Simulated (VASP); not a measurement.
# NbAl3 in VASP: single point with PBEsol

Aim: the single point of NbAl3 with PBEsol.

Program: VASP 6.6.1. These are calculated values, not measurements. Logs are shortened: lines on timing, memory, paths and dates and some standing lists are left out, and cuts for length are marked.

## Step 1: The cell of the first run

The cell holds a slab with vacuum, 16 atoms: a = 5.422 Å, b = 5.077 Å, c = 22.876 Å, α = 90.00°, β = 90.00°, γ = 90.00°.

## Step 2: Single point, PBEsol

File INCAR:

```
SYSTEM = NbAl3
PREC = Accurate
ENCUT = 520
EDIFF = 1E-7
ISMEAR = -1
SIGMA = 0.1
LREAL = Auto
LASPH = .True.
NELM = 60
ALGO = Normal
ISIF = 2
LWAVE = .False.
LCHARG = .False.
LDIPOL = .True.
IDIPOL = 3
DIPOL = 0.5 0.5 0.500
GGA = PS
NBANDS = 58
```

File KPOINTS:

```
Automatic mesh
0
Gamma
  3 4 1
  0 0 0
```

File POSCAR:

```
NbAl3
1.0
    5.4220464886      0.0000000000      0.0000000000
    0.0000000000      5.0768865497      0.0000000000
    0.0000000000      0.0000000000     22.8764187815
Al Nb
12 4
Direct
    0.5000000000      0.0000000000      0.3497050861
    0.7500000000      0.5000000000      0.3497050861
    0.2500000000      0.5000000000      0.3497050861
    1.0000000000      0.7148511888      0.4499016954
    0.2500000000      0.2148511888      0.4499016954
    0.7500000000      0.2148511888      0.4499016954
    0.5000000000      0.4297023776      0.5500983046
    0.7500000000      0.9297023776      0.5500983046
    0.2500000000      0.9297023776      0.5500983046
    1.0000000000      0.1445535664      0.6502949139
    0.2500000000      0.6445535664      0.6502949139
    0.7500000000      0.6445535664      0.6502949139
    0.0000000000      0.0000000000      0.3497050861
    0.5000000000      0.7148511888      0.4499016954
    1.0000000000      0.4297023776      0.5500983046
    0.5000000000      0.1445535664      0.6502949139
```

Potentials or basis: VASP PAW PBE potentials, release 64 (Al, Nb_sv).

Run with:

```
> cat potpaw_PBE.64/Al/POTCAR potpaw_PBE.64/Nb_sv/POTCAR > POTCAR
> mpirun -np 1 vasp_std > vasp.out
```

OUTCAR:

```text
SYSTEM = NbAl3
   PREC = Accurate
   ENCUT = 520
   EDIFF = 1E-7
   ISMEAR = -1
   LREAL = Auto
   LASPH = .True.
   NELM = 60
   ISIF = 2
   GGA = PS

 ion  position               nearest neighbor table
   1  0.500  0.000  0.350-  13 2.71  13 2.71  14 2.71   3 2.88   2 2.88   3 2.88   2 2.88   6 2.88
                             5 2.88
   2  0.750  0.500  0.350-   3 2.71   3 2.71   6 2.71  13 2.88   1 2.88  13 2.88   1 2.88  14 2.88
                             4 2.88
   3  0.250  0.500  0.350-   2 2.71   2 2.71   5 2.71  13 2.88   1 2.88  13 2.88   1 2.88  14 2.88
                             4 2.88
   4  0.000  0.715  0.450-  15 2.71  14 2.71  14 2.71  13 2.71   8 2.88   9 2.88   5 2.88   5 2.88
                             6 2.88   6 2.88   2 2.88   3 2.88
   5  0.250  0.215  0.450-   9 2.71   6 2.71   6 2.71   3 2.71  15 2.88   7 2.88   4 2.88   4 2.88
                            14 2.88  14 2.88  13 2.88   1 2.88
   6  0.750  0.215  0.450-   8 2.71   5 2.71   5 2.71   2 2.71  15 2.88   7 2.88   4 2.88   4 2.88
                            14 2.88  14 2.88  13 2.88   1 2.88
   7  0.500  0.430  0.550-  14 2.71  15 2.71  15 2.71  16 2.71   5 2.88   6 2.88   8 2.88   8 2.88
                             9 2.88   9 2.88  11 2.88  12 2.88
   8  0.750  0.930  0.550-   6 2.71   9 2.71   9 2.71  12 2.71  14 2.88   4 2.88  15 2.88   7 2.88
                            15 2.88   7 2.88  16 2.88  10 2.88
   9  0.250  0.930  0.550-   5 2.71   8 2.71   8 2.71  11 2.71  14 2.88   4 2.88  15 2.88   7 2.88
                            15 2.88   7 2.88  16 2.88  10 2.88
  10  0.000  0.145  0.650-  16 2.71  16 2.71  15 2.71  12 2.88  11 2.88  12 2.88  11 2.88   9 2.88
                             8 2.88
  11  0.250  0.645  0.650-  12 2.71  12 2.71   9 2.71  16 2.88  10 2.88  16 2.88  10 2.88   7 2.88
                            15 2.88
  12  0.750  0.645  0.650-  11 2.71  11 2.71   8 2.71  16 2.88  10 2.88  16 2.88  10 2.88   7 2.88
                            15 2.88
  13  0.000  0.000  0.350-   1 2.71   1 2.71   4 2.71   2 2.88   2 2.88   3 2.88   3 2.88   6 2.88
                             5 2.88
  14  0.500  0.715  0.450-   7 2.71   4 2.71   4 2.71   1 2.71   9 2.88   8 2.88   5 2.88   5 2.88
                             6 2.88   6 2.88   3 2.88   2 2.88
  15  0.000  0.430  0.550-   4 2.71   7 2.71   7 2.71  10 2.71   6 2.88   5 2.88   8 2.88   8 2.88
                             9 2.88   9 2.88  12 2.88  11 2.88
  16  0.500  0.145  0.650-  10 2.71  10 2.71   7 2.71  12 2.88  11 2.88  12 2.88  11 2.88   8 2.88
                             9 2.88

  LATTYP: Found a simple orthorhombic cell.
 ALAT       =     5.0768865497
 B/A-ratio  =     1.0679865377
 C/A-ratio  =     4.5059936947

  Lattice vectors:

 A1 = (   0.0000000000,  -5.0768865497,   0.0000000000)
 A2 = (   5.4220464886,   0.0000000000,   0.0000000000)
 A3 = (   0.0000000000,   0.0000000000,  22.8764187815)

Analysis of symmetry for initial positions (statically):
=====================================================================
[... 155 lines left out ...]
     AMIX_MAG =   1.60;   BMIX_MAG =  1.00
  volume/ion in A,a.u.               =      39.36       265.60
  Fermi-wavevector in a.u.,A,eV,Ry     =   0.849545  1.605406  9.819677  0.721726
  Thomas-Fermi vector in A             =   1.965382
   LORBIT       =      0    0 simple, 1 ext, 2 COOP (PROOUT), +10 PAW based schemes
   GGA     = PS    functional components
   LHFCALC =     F    Hartree Fock is set to
   AEXX    =    0.0000 exact exchange contribution
   IVDW    =     0    specifies the selected vdW correction
   LEPSILON=     F    determine dielectric tensor
   LRPA    =     F    only Hartree local field effects (RPA)
 non-spin polarized calculation
  energy-cutoff  :      520.00
  volume of cell :      629.72
 maximum number of plane-waves:     16998
   NGX = 21   NGY = 19   NGZ = 85

 dipolmoment           0.000000      0.000000     -0.000000 electrons x Angstroem

 number of electron      87.9999994 magnetization

 dipolmoment           0.000000      0.000000      0.000001 electrons x Angstroem

 Free energy of the ion-electron system (eV)
  ---------------------------------------------------
  ext. energy  EPLUGINS =         0.00000000
  ---------------------------------------------------
  free energy    TOTEN  =       -93.00860664 eV

  energy without entropy =      -92.77165207  energy(sigma->0) =      -92.89012936

 E-fermi :   1.2480     XC(G=0):  -5.3249

 val. band max:        1.1885566508   @ k =   0.3333   0.0000   0.0000
 cond. band min:       1.2615745256   @ k =   0.0000   0.2500   0.0000
 fundamental gap:      0.0730178748
 Fermi energy:         1.2479607664

 k-point     1 :       0.0000    0.0000    0.0000
  band No.  band energies     occupation
      1     -53.3138      2.00000
      2     -53.3138      2.00000
      3     -53.1212      2.00000
      4     -53.1184      2.00000
      5     -29.6242      2.00000
      6     -29.6241      2.00000
[... 343 lines left out ...]
     55       3.8052      0.00000
     56       3.9723      0.00000
 [bands above 56 left out]

------------------------ aborting loop because EDIFF is reached ----------------------------------------

 vacuum level on the upper side and lower side of the slab       (xc-potential included)        -0.080        -0.080

  FORCE on cell =-STRESS in cart. coord.  units (eV):
  Direction    XX          YY          ZZ          XY          YZ          ZX
  --------------------------------------------------------------------------------------
  -------------------------------------------------------------------------------------
  Total       -3.3605419    -12.9755210     -1.2718277      0.0000000     -0.2495178      0.0000000
  in kB       -8.5500993    -33.0131263     -3.2358629      0.0000000     -0.6348387      0.0000000
  external PRESSURE =     -14.9330295 kB  Pullay stress =       0.0000000 kB

 VOLUME and BASIS-vectors are now :
 -----------------------------------------------------------------------------
  energy-cutoff  :      520.00
  volume of cell :      629.72
      direct lattice vectors                 reciprocal lattice vectors
     5.422046489  0.000000000  0.000000000     0.184432207  0.000000000  0.000000000
     0.000000000  5.076886550  0.000000000     0.000000000  0.196971114  0.000000000
     0.000000000  0.000000000 22.876418781     0.000000000  0.000000000  0.043713136

 POSITION                                       TOTAL-FORCE (eV/Angst)
 -----------------------------------------------------------------------------------
      2.71102      0.00000      8.00000         0.000000      0.279999     -0.837294
      4.06653      2.53844      8.00000         0.515411      0.157305     -0.055645
      1.35551      2.53844      8.00000        -0.515411      0.157305     -0.055645
      0.00000      3.62922     10.29214         0.000000      0.007023     -0.099741
      1.35551      1.09078     10.29214        -0.082635     -0.079111     -0.108683
      4.06653      1.09078     10.29214         0.082635     -0.079111     -0.108683
[... 8 lines left out ...]
      0.00000      2.18155     12.58428         0.000000      0.262461     -0.091258
      2.71102      0.73388     14.87642         0.000000      0.419384     -1.199933
 -----------------------------------------------------------------------------------
    total drift:                                0.000000      0.000023      0.000042

  FREE ENERGIE OF THE ION-ELECTRON SYSTEM (eV)
  ---------------------------------------------------
  free  energy   TOTEN  =       -93.0086066381 eV

  energy  without entropy=      -92.7716520739  energy(sigma->0) =      -92.89012936

 vacuum level on the upper side and lower side of the slab         5.484         5.484
```

stdout:

```text
POSCAR found type information on POSCAR AlNb
 POSCAR found :  2 types and      16 ions
 scaLAPACK will be used
 -----------------------------------------------------------------------------
|                                                                             |
|                                                                             |
|     You enforced a specific xc type in the INCAR file but a different       |
|     I HOPE YOU KNOW WHAT YOU ARE DOING!                                     |
|                                                                             |
 -----------------------------------------------------------------------------

 LDA part: xc-table for (Slater+PW92), standard interpolation
 POSCAR, INCAR and KPOINTS ok, starting setup
 FFT: planning ... GRIDC
 FFT: planning ... GRID_SOFT
 FFT: planning ... GRID
 WAVECAR not read
 entering main loop
```

Run time: 18 min. Hardware: 1 thread of Intel Xeon Platinum 8259CL at 2.50GHz (Skylake/Cascade Lake), shared host; peak memory 0.63 GiB.

Results:

```yaml
Free_energy: -93.0086 eV
Largest_force: 1.271 eV/Å
Band_gap_on_the_k_mesh: zero (band 44 reaches 1.39 eV, above the bottom of band 45 at 1.00 eV)
```

Forces in eV/Å, atoms in the order of the input:
```
Al   0.000  0.280 -0.837
Al   0.515  0.157 -0.056
Al  -0.515  0.157 -0.056
Al   0.000  0.007 -0.100
Al  -0.083 -0.079 -0.109
Al   0.083 -0.079 -0.109
Al   0.000 -0.007  0.100
Al  -0.083  0.079  0.109
Al   0.083  0.079  0.109
Al   0.000 -0.280  0.837
Al   0.515 -0.157  0.056
Al  -0.515 -0.157  0.056
Nb   0.000 -0.419  1.200
Nb   0.000 -0.262  0.091
Nb   0.000  0.262 -0.091
Nb   0.000  0.419 -1.200
```

Caveat: the k points lie up to 0.39 Å⁻¹ apart; the PAW data sets were made with another functional, which shifts forces and pressure a little.
